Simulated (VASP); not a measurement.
# B16N15 (a cell with a defect) in VASP: further runs

The runs below take B16N15 (a cell with a defect) through single point, with PBE, LDA.

Everything below comes from runs of VASP 6.6.1. Logs are shortened: lines on timing, memory, paths and dates and some standing lists are left out, and cuts for length are marked.

**1. The cell of the first run**

The cell holds a defect, 31 atoms: a = 6.277 Å, b = 6.277 Å, c = 6.277 Å, α = 109.47°, β = 109.47°, γ = 109.47°.

**2. Single point, PBE**

The input, INCAR:

```
ALGO = Normal
EDIFF = 1E-6
ENCUT = 520
GGA = PE
GGA_COMPAT = F
ISIF = 2
ISMEAR = -1
LASPH = T
LCHARG = F
LREAL = Auto
LWAVE = F
NBANDS = 82
NELECT = 120.0
NELM = 120
PREC = Accurate
SIGMA = 0.01
```

The input, KPOINTS:

```
Automatic mesh
0
Gamma
  1 1 1
  0.25 0.25 0.25
```

The input, POSCAR:

```
B16N15
1.0
   -3.6241103800      3.6241103800     -3.6241103800
    3.6241103800      3.6241103800      3.6241103800
    3.6241103800     -3.6241103800     -3.6241103800
B N
16 15
Direct
    0.0302732225      0.0129268966     -0.0004365209
   -0.0048840952      0.2521320832      0.7558558412
   -0.0055133530      0.5049819978      0.5027386887
    0.0236865026      0.7387295693      0.2593450258
    0.2499213338      0.0015234083      0.7364937102
    0.2499206440      0.2912318857      0.5393697473
    0.2499211958      0.4875622745      0.2519552122
    0.2499211958      0.7443210104     -0.0059822957
    0.4761587863     -0.0350364605      0.4855809607
    0.4695683413      0.2325740421      0.2192125561
    0.5047270387      0.5069375122      0.0106613751
    0.5053560206      0.7604166847      0.7581733755
    0.6936320190      0.0041891660      0.2544246459
    0.7500007491      0.2469033518     -0.0017117304
    0.8062099919      0.5604778241      0.8107135799
    0.7498420895      0.7468234177      0.4982086114
    0.2499213338      0.1022395736      0.3434633246
   -0.0000118650      0.2437116719      0.0063742540
   -0.0075683401      0.4985223436      0.7490363745
   -0.0009251926      0.7558537718      0.4930874926
    0.2499210579     -0.0125742583     -0.0301135971
    0.2499213338      0.2600979002      0.7603352854
    0.2499211958      0.5128879380      0.5112505707
    0.2499217477      0.7224828235      0.2387928096
    0.5007681361      0.0067004030      0.7439342948
    0.4998543946      0.4936443189      0.2563073148
    0.5074108698      0.7560120175      0.0065260154
    0.7438397889      0.0031471172      0.5003343745
    0.7436957535      0.2495819402      0.2541313325
    0.7560033257      0.5092293850      0.0064164712
    0.7561469472      0.7558078295      0.7603570838
```

Potentials or basis: VASP PAW PBE potentials, release 64 (B, N).

Launch:

```
cat potpaw_PBE.64/B/POTCAR potpaw_PBE.64/N/POTCAR > POTCAR
mpirun -np 1 vasp_std > vasp.out
```

OUTCAR:

```text
EDIFF = 1E-6
   ENCUT = 520
   GGA = PE
   ISIF = 2
   ISMEAR = -1
   LASPH = T
   LREAL = Auto
   NELECT = 120.0
   NELM = 120
   PREC = Accurate

 ion  position               nearest neighbor table
   1  0.030  0.013  1.000-  21 1.50  18 1.51  31 1.62  17 1.89
   2  0.995  0.252  0.756-  19 1.57  22 1.57  18 1.58  28 1.58
   3  0.994  0.505  0.503-  19 1.56  23 1.57  29 1.58  20 1.59
   4  0.024  0.739  0.259-  20 1.50  24 1.50  30 1.58
   5  0.250  0.002  0.736-  21 1.50  20 1.55  25 1.55  22 1.58
   6  0.250  0.291  0.539-  17 1.40  23 1.46  22 1.46
   7  0.250  0.488  0.252-  24 1.50  18 1.55  26 1.55  23 1.58
   8  0.250  0.744  0.994-  19 1.57  27 1.57  21 1.58  24 1.59
   9  0.476  0.965  0.486-  25 1.50  24 1.50  28 1.58
  10  0.470  0.233  0.219-  21 1.50  26 1.51  29 1.62  17 1.89
  11  0.505  0.507  0.011-  27 1.57  22 1.57  26 1.58  30 1.58
  12  0.505  0.760  0.758-  27 1.56  23 1.57  31 1.58  25 1.59
  13  0.694  0.004  0.254-  29 1.47  28 1.47  27 1.47
  14  0.750  0.247  0.998-  25 1.56  18 1.56  29 1.61  30 1.62
  15  0.806  0.560  0.811-  31 1.47  30 1.47  19 1.47
  16  0.750  0.747  0.498-  20 1.56  26 1.56  31 1.61  28 1.62
  17  0.250  0.102  0.343-   6 1.40  10 1.89   1 1.89
  18  1.000  0.244  0.006-   1 1.51   7 1.55  14 1.56   2 1.58
  19  0.992  0.499  0.749-  15 1.47   3 1.56   2 1.57   8 1.57
  20  0.999  0.756  0.493-   4 1.50   5 1.55  16 1.56   3 1.59
  21  0.250  0.987  0.970-   5 1.50   1 1.50  10 1.50   8 1.58
  22  0.250  0.260  0.760-   6 1.46   2 1.57  11 1.57   5 1.58
  23  0.250  0.513  0.511-   6 1.46   3 1.57  12 1.57   7 1.58
  24  0.250  0.722  0.239-   4 1.50   9 1.50   7 1.50   8 1.59
  25  0.501  0.007  0.744-   9 1.50   5 1.55  14 1.56  12 1.59
  26  0.500  0.494  0.256-  10 1.51   7 1.55  16 1.56  11 1.58
  27  0.507  0.756  0.007-  13 1.47  12 1.56  11 1.57   8 1.57
  28  0.744  0.003  0.500-  13 1.47   2 1.58   9 1.58  16 1.62
  29  0.744  0.250  0.254-  13 1.47   3 1.58  14 1.61  10 1.62
  30  0.756  0.509  0.006-  15 1.47  11 1.58   4 1.58  14 1.62
  31  0.756  0.756  0.760-  15 1.47  12 1.58  16 1.61   1 1.62

  LATTYP: Found a body centered cubic cell.
 ALAT       =     7.2482207600

  Lattice vectors:

 A1 = (  -3.6241103800,   3.6241103800,  -3.6241103800)
 A2 = (   3.6241103800,   3.6241103800,   3.6241103800)
 A3 = (   3.6241103800,  -3.6241103800,  -3.6241103800)

Analysis of symmetry for initial positions (statically):
=====================================================================
 Subroutine PRICEL returns:
 Original cell was already a primitive cell.

 Routine SETGRP: Setting up the symmetry group for a
 body centered cubic supercell.

 Subroutine GETGRP returns: Found  2 space group operations
 (whereof  1 operations were pure point group operations)
 out of a pool of 48 trial point group operations.

The static configuration has the point symmetry C_1 .
 The point group associated with its full space group is C_1h.

Analysis of symmetry for dynamics (positions and initial velocities):
=====================================================================
 Subroutine PRICEL returns:
 Original cell was already a primitive cell.

 Routine SETGRP: Setting up the symmetry group for a
 body centered cubic supercell.

 Subroutine GETGRP returns: Found  2 space group operations
 (whereof  1 operations were pure point group operations)
 out of a pool of 48 trial point group operations.

The dynamic configuration has the point symmetry C_1 .
 The point group associated with its full space group is C_1h.

 Subroutine INISYM returns: Found  2 space group operations
 (whereof  1 operations are pure point group operations),
 and found     1 'primitive' translations

----------------------------------------------------------------------------------------

                                     Primitive cell

  volume of cell :     190.3988

  direct lattice vectors                    reciprocal lattice vectors
    -3.624110380  3.624110380 -3.624110380     0.000000000  0.137964893 -0.137964893
     3.624110380  3.624110380  3.624110380     0.137964893  0.137964893  0.000000000
     3.624110380 -3.624110380 -3.624110380     0.137964893  0.000000000 -0.137964893

  length of vectors
     6.277143310  6.277143310  6.277143310     0.195111823  0.195111823  0.195111823

  position of ions in fractional coordinates (direct lattice)
     0.030273222  0.012926897  0.999563479
     0.995115905  0.252132083  0.755855841
     0.994486647  0.504981998  0.502738689
     0.023686503  0.738729569  0.259345026
     0.249921334  0.001523408  0.736493710
     0.249920644  0.291231886  0.539369747
[... 23 lines left out ...]
     0.756003326  0.509229385  0.006416471
     0.756146947  0.755807830  0.760357084

  ion indices of the primitive-cell ions
   primitive index   ion index
                 1           1
                 2           2
                 3           3
                 4           4
                 5           5
                 6           6
[... 23 lines left out ...]
                30          30
                31          31

----------------------------------------------------------------------------------------

 KPOINTS: Automatic mesh

Automatic generation of k-mesh.
 Grid dimensions read from file:
 generate k-points for:    1    1    1

 Generating k-lattice:

  Cartesian coordinates                     Fractional coordinates (reciprocal lattice)
     0.000000000  0.137964893 -0.137964893     1.000000000  0.000000000  0.000000000
     0.137964893  0.137964893  0.000000000     0.000000000  1.000000000  0.000000000
     0.137964893  0.000000000 -0.137964893     0.000000000  0.000000000  1.000000000

  Length of vectors
     0.195111823  0.195111823  0.195111823

  Shift w.r.t. Gamma in fractional coordinates (k-lattice)
     0.250000000  0.250000000  0.250000000

 Subroutine IBZKPT returns following result:
 ===========================================

 Found      1 irreducible k-points:

 Following reciprocal coordinates:
            Coordinates               Weight
  0.250000  0.250000  0.250000      2.000000
   k-points           NKPTS =      1   k-points in BZ     NKDIM =      1   number of bands    NBANDS=     82
   number of dos      NEDOS =    301   number of ions     NIONS =     31
   total plane-waves  NPLWV = 110592
   dimension x,y,z NGX =    48 NGY =   48 NGZ =   48
   dimension x,y,z NGXF=    96 NGYF=   96 NGZF=   96
   ions per type =              16  15
   NGX,Y,Z   is equivalent  to a cutoff of  12.71, 12.71, 12.71 a.u.
   NGXF,Y,Z  is equivalent  to a cutoff of  25.42, 25.42, 25.42 a.u.
 SYSTEM =  unknown system
   PREC   = accura    normal or accurate (medium, high low for compatibility)
   ISTART =      0    job   : 0-new  1-cont  2-samecut
   ICHARG =      2    charge: 1-file 2-atom 10-const
   ISPIN  =      1    spin polarized calculation?
   LNONCOLLINEAR =      F non collinear calculations
   LSORBIT =      F    spin-orbit coupling
   LASPH  =      T    aspherical Exc in radial PAW
   ENCUT  =  520.0 eV  38.22 Ry    6.18 a.u.  11.67 11.67 11.67*2*pi/ulx,y,z
   NELM   =    120;   NELMIN=  2; NELMDL= -5     # of ELM steps
   EDIFF  = 0.1E-05   stopping-criterion for ELM
   LREAL  =      T    real-space projection
   EDIFFG = 0.1E-04   stopping-criterion for IOM
   NSW    =      0    number of steps for IOM
   IBRION =     -1    ionic relax: 0-MD 1-quasi-New 2-CG
   NFREE  =      0    steps in history (QN), initial steepest desc. (CG)
   ISIF   =      2    stress and relaxation
   ISYM   =      2    0-nonsym 1-usesym 2-fastsym
   POTIM  = 0.5000    time-step for ionic-motion
   TEBEG  =    0.0;   TEEND  =   0.0 temperature during run
   PSTRESS=    0.0 pullay stress
   NELECT =     120.0000    total number of electrons
   NUPDOWN=      -1.0000    fix difference up-down
   EMIN   =  10.00;   EMAX   =-10.00  energy-range for DOS
   EFERMI =   0.00;   METHOD = LEGACY
   ISMEAR =    -1;   SIGMA  =   0.01  broadening in eV -4-tet -1-fermi 0-gaus
   EFERMI_NEDOS =   21; number of points for ismear=-14 and -15
   IALGO  =     38    algorithm
   IMIX   =      4    mixing-type and parameters
     AMIX     =   0.40;   BMIX     =  1.00
     AMIX_MAG =   1.60;   BMIX_MAG =  1.00
  volume/ion in A,a.u.               =       6.14        41.45
  Fermi-wavevector in a.u.,A,eV,Ry     =   1.403612  2.652443 26.805212  1.970127
  Thomas-Fermi vector in A             =   2.526257
   LORBIT       =      0    0 simple, 1 ext, 2 COOP (PROOUT), +10 PAW based schemes
   GGA     = PE    functional components
   LHFCALC =     F    Hartree Fock is set to
   AEXX    =    0.0000 exact exchange contribution
   IVDW    =     0    specifies the selected vdW correction
   LEPSILON=     F    determine dielectric tensor
   LRPA    =     F    only Hartree local field effects (RPA)
 non-spin polarized calculation
  energy-cutoff  :      520.00
  volume of cell :      190.40
 maximum number of plane-waves:      5072
 NGX is ok and might be reduce to    48
   NGX = 23   NGY = 23   NGZ = 23

 number of electron     120.0000002 magnetization

 Free energy of the ion-electron system (eV)
  ---------------------------------------------------
  ext. energy  EPLUGINS =         0.00000000
  ---------------------------------------------------
  free energy    TOTEN  =      -284.53813949 eV

  energy without entropy =     -284.53813949  energy(sigma->0) =     -284.53813949

 E-fermi :   6.8269     XC(G=0): -12.3940

 val. band max:        6.5606526036   @ k =   0.2500   0.2500   0.2500
 cond. band min:       9.6706427568   @ k =   0.2500   0.2500   0.2500
 fundamental gap:      3.1099901533
 Fermi energy:         6.8268978569

 k-point     1 :       0.2500    0.2500    0.2500
  band No.  band energies     occupation
      1     -12.0449      2.00000
      2     -11.7751      2.00000
      3     -11.5459      2.00000
      4     -11.2834      2.00000
      5      -9.0485      2.00000
      6      -9.0484      2.00000
[... 64 lines left out ...]
     71      14.8229      0.00000
     72      14.9152      0.00000
 [bands above 72 left out]

------------------------ aborting loop because EDIFF is reached ----------------------------------------

  FORCE on cell =-STRESS in cart. coord.  units (eV):
  Direction    XX          YY          ZZ          XY          YZ          ZX
  --------------------------------------------------------------------------------------
  -------------------------------------------------------------------------------------
  Total       -7.1047244    -32.0159833    -32.0159833      0.8164014      1.6923608      0.8164018
  in kB      -59.7851851   -269.4096737   -269.4096737      6.8698951     14.2409615      6.8698979
  external PRESSURE =    -199.5348442 kB  Pullay stress =       0.0000000 kB

 VOLUME and BASIS-vectors are now :
 -----------------------------------------------------------------------------
  energy-cutoff  :      520.00
  volume of cell :      190.40
      direct lattice vectors                 reciprocal lattice vectors
    -3.624110380  3.624110380 -3.624110380     0.000000000  0.137964893 -0.137964893
     3.624110380  3.624110380  3.624110380     0.137964893  0.137964893  0.000000000
     3.624110380 -3.624110380 -3.624110380     0.137964893  0.000000000 -0.137964893

 POSITION                                       TOTAL-FORCE (eV/Angst)
 -----------------------------------------------------------------------------------
      3.55966     -3.46597     -3.68539         0.025545     -0.024664     -0.021870
      0.04665      1.78086     -5.43196        -0.000211     -0.011102      0.002944
      0.04796      3.61226     -3.59600         0.000342     -0.005400      0.012764
      3.53129      1.82319      1.65150         0.012735     -0.001754      0.022372
      1.76891     -1.75787     -3.56936        -0.006466      0.010560      0.010560
      2.10445      0.00646     -1.80502         0.001546     -0.004100     -0.004100
[... 23 lines left out ...]
     -0.87108      4.56209     -0.91759         0.002339     -0.022795     -0.005253
      2.75439      2.72387     -2.75685        -0.003205      0.000875      0.028247
 -----------------------------------------------------------------------------------
    total drift:                               -0.011600     -0.005241      0.003514

  FREE ENERGIE OF THE ION-ELECTRON SYSTEM (eV)
  ---------------------------------------------------
  free  energy   TOTEN  =      -284.5381394910 eV

  energy  without entropy=     -284.5381394910  energy(sigma->0) =     -284.53813949
```

Run time: 38 s. Hardware: 1 thread of Intel Xeon 6975P-C (Granite Rapids), shared host; peak memory 0.32 GiB.

What came out:

| Property | Result |
| --- | --- |
| Free energy | -284.5381 eV |
| Largest force | 0.042 eV/Å |

Forces in eV/Å, atoms in the order of the input:
```
B    0.026 -0.025 -0.022
B    0.000 -0.011  0.003
B    0.000 -0.005  0.013
B    0.013 -0.002  0.022
B   -0.006  0.011  0.011
B    0.002 -0.004 -0.004
B   -0.006 -0.011 -0.011
B   -0.004  0.000  0.000
B    0.013  0.022 -0.002
B    0.026 -0.022 -0.025
B    0.000  0.003 -0.011
B    0.000  0.013 -0.005
B   -0.005  0.013 -0.008
B    0.019 -0.001  0.000
B   -0.005 -0.008  0.013
B    0.019  0.000 -0.001
N   -0.027  0.015  0.015
N   -0.002  0.000  0.011
N   -0.012  0.006 -0.007
N    0.001 -0.007  0.001
N   -0.015 -0.007 -0.007
N   -0.011 -0.012 -0.012
N   -0.009  0.013  0.013
N    0.000  0.015  0.015
N    0.001  0.001 -0.007
N   -0.002  0.011  0.000
N   -0.012 -0.007  0.006
N    0.002 -0.005 -0.023
N   -0.003  0.028  0.001
N    0.002 -0.023 -0.005
N   -0.003  0.001  0.028
```

Caveat: the k points lie up to 1.23 Å⁻¹ apart; the cell carries a net charge on a neutralising background, which shifts energy and pressure; the cell is charged against a uniform background, so pressure and absolute levels hang on convention.

**3. Single point, LDA**

The input, INCAR:

```
SYSTEM = B16N15
PREC = Accurate ; ENCUT = 520
EDIFF = 1E-6 ; ISMEAR = -1
SIGMA = 0.01 ; LREAL = Auto
LASPH = .True. ; NELM = 120
ALGO = Normal ; ISIF = 2
LWAVE = .False. ; LCHARG = .True.
GGA = CA ; LELF = .True.
LVHAR = .True. ; NELECT = 120.0
NBANDS = 82 ; GGA_COMPAT = .False.
```

KPOINTS is that of step 2.

The input, POSCAR:

```
B16N15
1.0
   -3.6241103800      3.6241103800     -3.6241103800
    3.6241103800      3.6241103800      3.6241103800
    3.6241103800     -3.6241103800     -3.6241103800
B N
16 15
Direct
    0.0302733300      0.0129270100     -0.0004364000
   -0.0048841100      0.2521321700      0.7558558100
   -0.0055133300      0.5049820700      0.5027387000
    0.0236864600      0.7387294900      0.2593449800
    0.2499214100      0.0015234300      0.7364936800
    0.2499206000      0.2912318500      0.5393696400
    0.2499213200      0.4875624000      0.2519553400
    0.2499212200      0.7443210000     -0.0059823400
    0.4761587100     -0.0350364300      0.4855809500
    0.4695682500      0.2325739700      0.2192124700
    0.5047269900      0.5069375000      0.0106614200
    0.5053559300      0.7604166600      0.7581733900
    0.6936319700      0.0041890400      0.2544245900
    0.7500007500      0.2469034200     -0.0017117500
    0.8062099800      0.5604778300      0.8107135700
    0.7498421800      0.7468234500      0.4982086000
    0.2499213100      0.1022395800      0.3434633300
   -0.0000118000      0.2437117100      0.0063742400
   -0.0075683200      0.4985223900      0.7490364600
   -0.0009251500      0.7558537200      0.4930874900
    0.2499210400     -0.0125741800     -0.0301135600
    0.2499212700      0.2600978500      0.7603352400
    0.2499212600      0.5128880200      0.5112506000
    0.2499217500      0.7224828100      0.2387926900
    0.5007682400      0.0067004300      0.7439343300
    0.4998543800      0.4936443500      0.2563073800
    0.5074108800      0.7560119800      0.0065260600
    0.7438398900      0.0031471100      0.5003343800
    0.7436957400      0.2495819500      0.2541313700
    0.7560033700      0.5092293600      0.0064164100
    0.7561469700      0.7558078200      0.7603570200
```

Potentials or basis: VASP PAW LDA potentials, release 64 (B, N).

Launch:

```
cat potpaw_LDA.64/B/POTCAR potpaw_LDA.64/N/POTCAR > POTCAR
mpirun -np 1 vasp_std > vasp.out
```

Wall time 28 s (1 thread of Intel Xeon 6975P-C (Granite Rapids), shared host); peak memory 0.24 GiB.

Results (log left out):

| Item | Value |
| --- | --- |
| Free energy | -314.4111 eV |
| Largest force | 0.073 eV/Å |

Forces on the atoms (eV/Å):
```
B   -0.008  0.044  0.028
B    0.001 -0.010  0.009
B    0.004 -0.010  0.009
B   -0.013 -0.048 -0.036
B    0.014 -0.013 -0.013
B    0.011 -0.003 -0.003
B    0.016  0.014  0.014
B   -0.028 -0.002 -0.002
B   -0.013 -0.036 -0.048
B   -0.008  0.028  0.044
B    0.001  0.009 -0.010
B    0.004  0.009 -0.010
B    0.011 -0.010  0.012
B    0.021 -0.003  0.005
B    0.011  0.012 -0.010
B    0.021  0.005 -0.003
N    0.027  0.034  0.034
N   -0.028  0.046 -0.003
N    0.035  0.046 -0.043
N   -0.031 -0.006 -0.048
N    0.034  0.000  0.000
N   -0.020 -0.005 -0.005
N   -0.031  0.002  0.002
N    0.026 -0.003 -0.003
N   -0.031 -0.048 -0.006
N   -0.028 -0.003  0.046
N    0.035 -0.043  0.046
N   -0.002 -0.034  0.010
N   -0.015 -0.001  0.017
N   -0.002  0.010 -0.034
N   -0.015  0.017 -0.001
```

Levels at points of the mesh, in eV from the Fermi level:
```
           k point  band 57  band 58  band 59  band 60  band 61  band 62  band 63  band 64
(0.25, 0.25, 0.25)    -1.08    -0.98    -0.88    -0.28     2.72     3.54     4.42     4.85
```

Caveat: the k points lie up to 1.23 Å⁻¹ apart; the cell carries a net charge on a neutralising background, which shifts energy and pressure; the cell is charged against a uniform background, so pressure and absolute levels hang on convention.
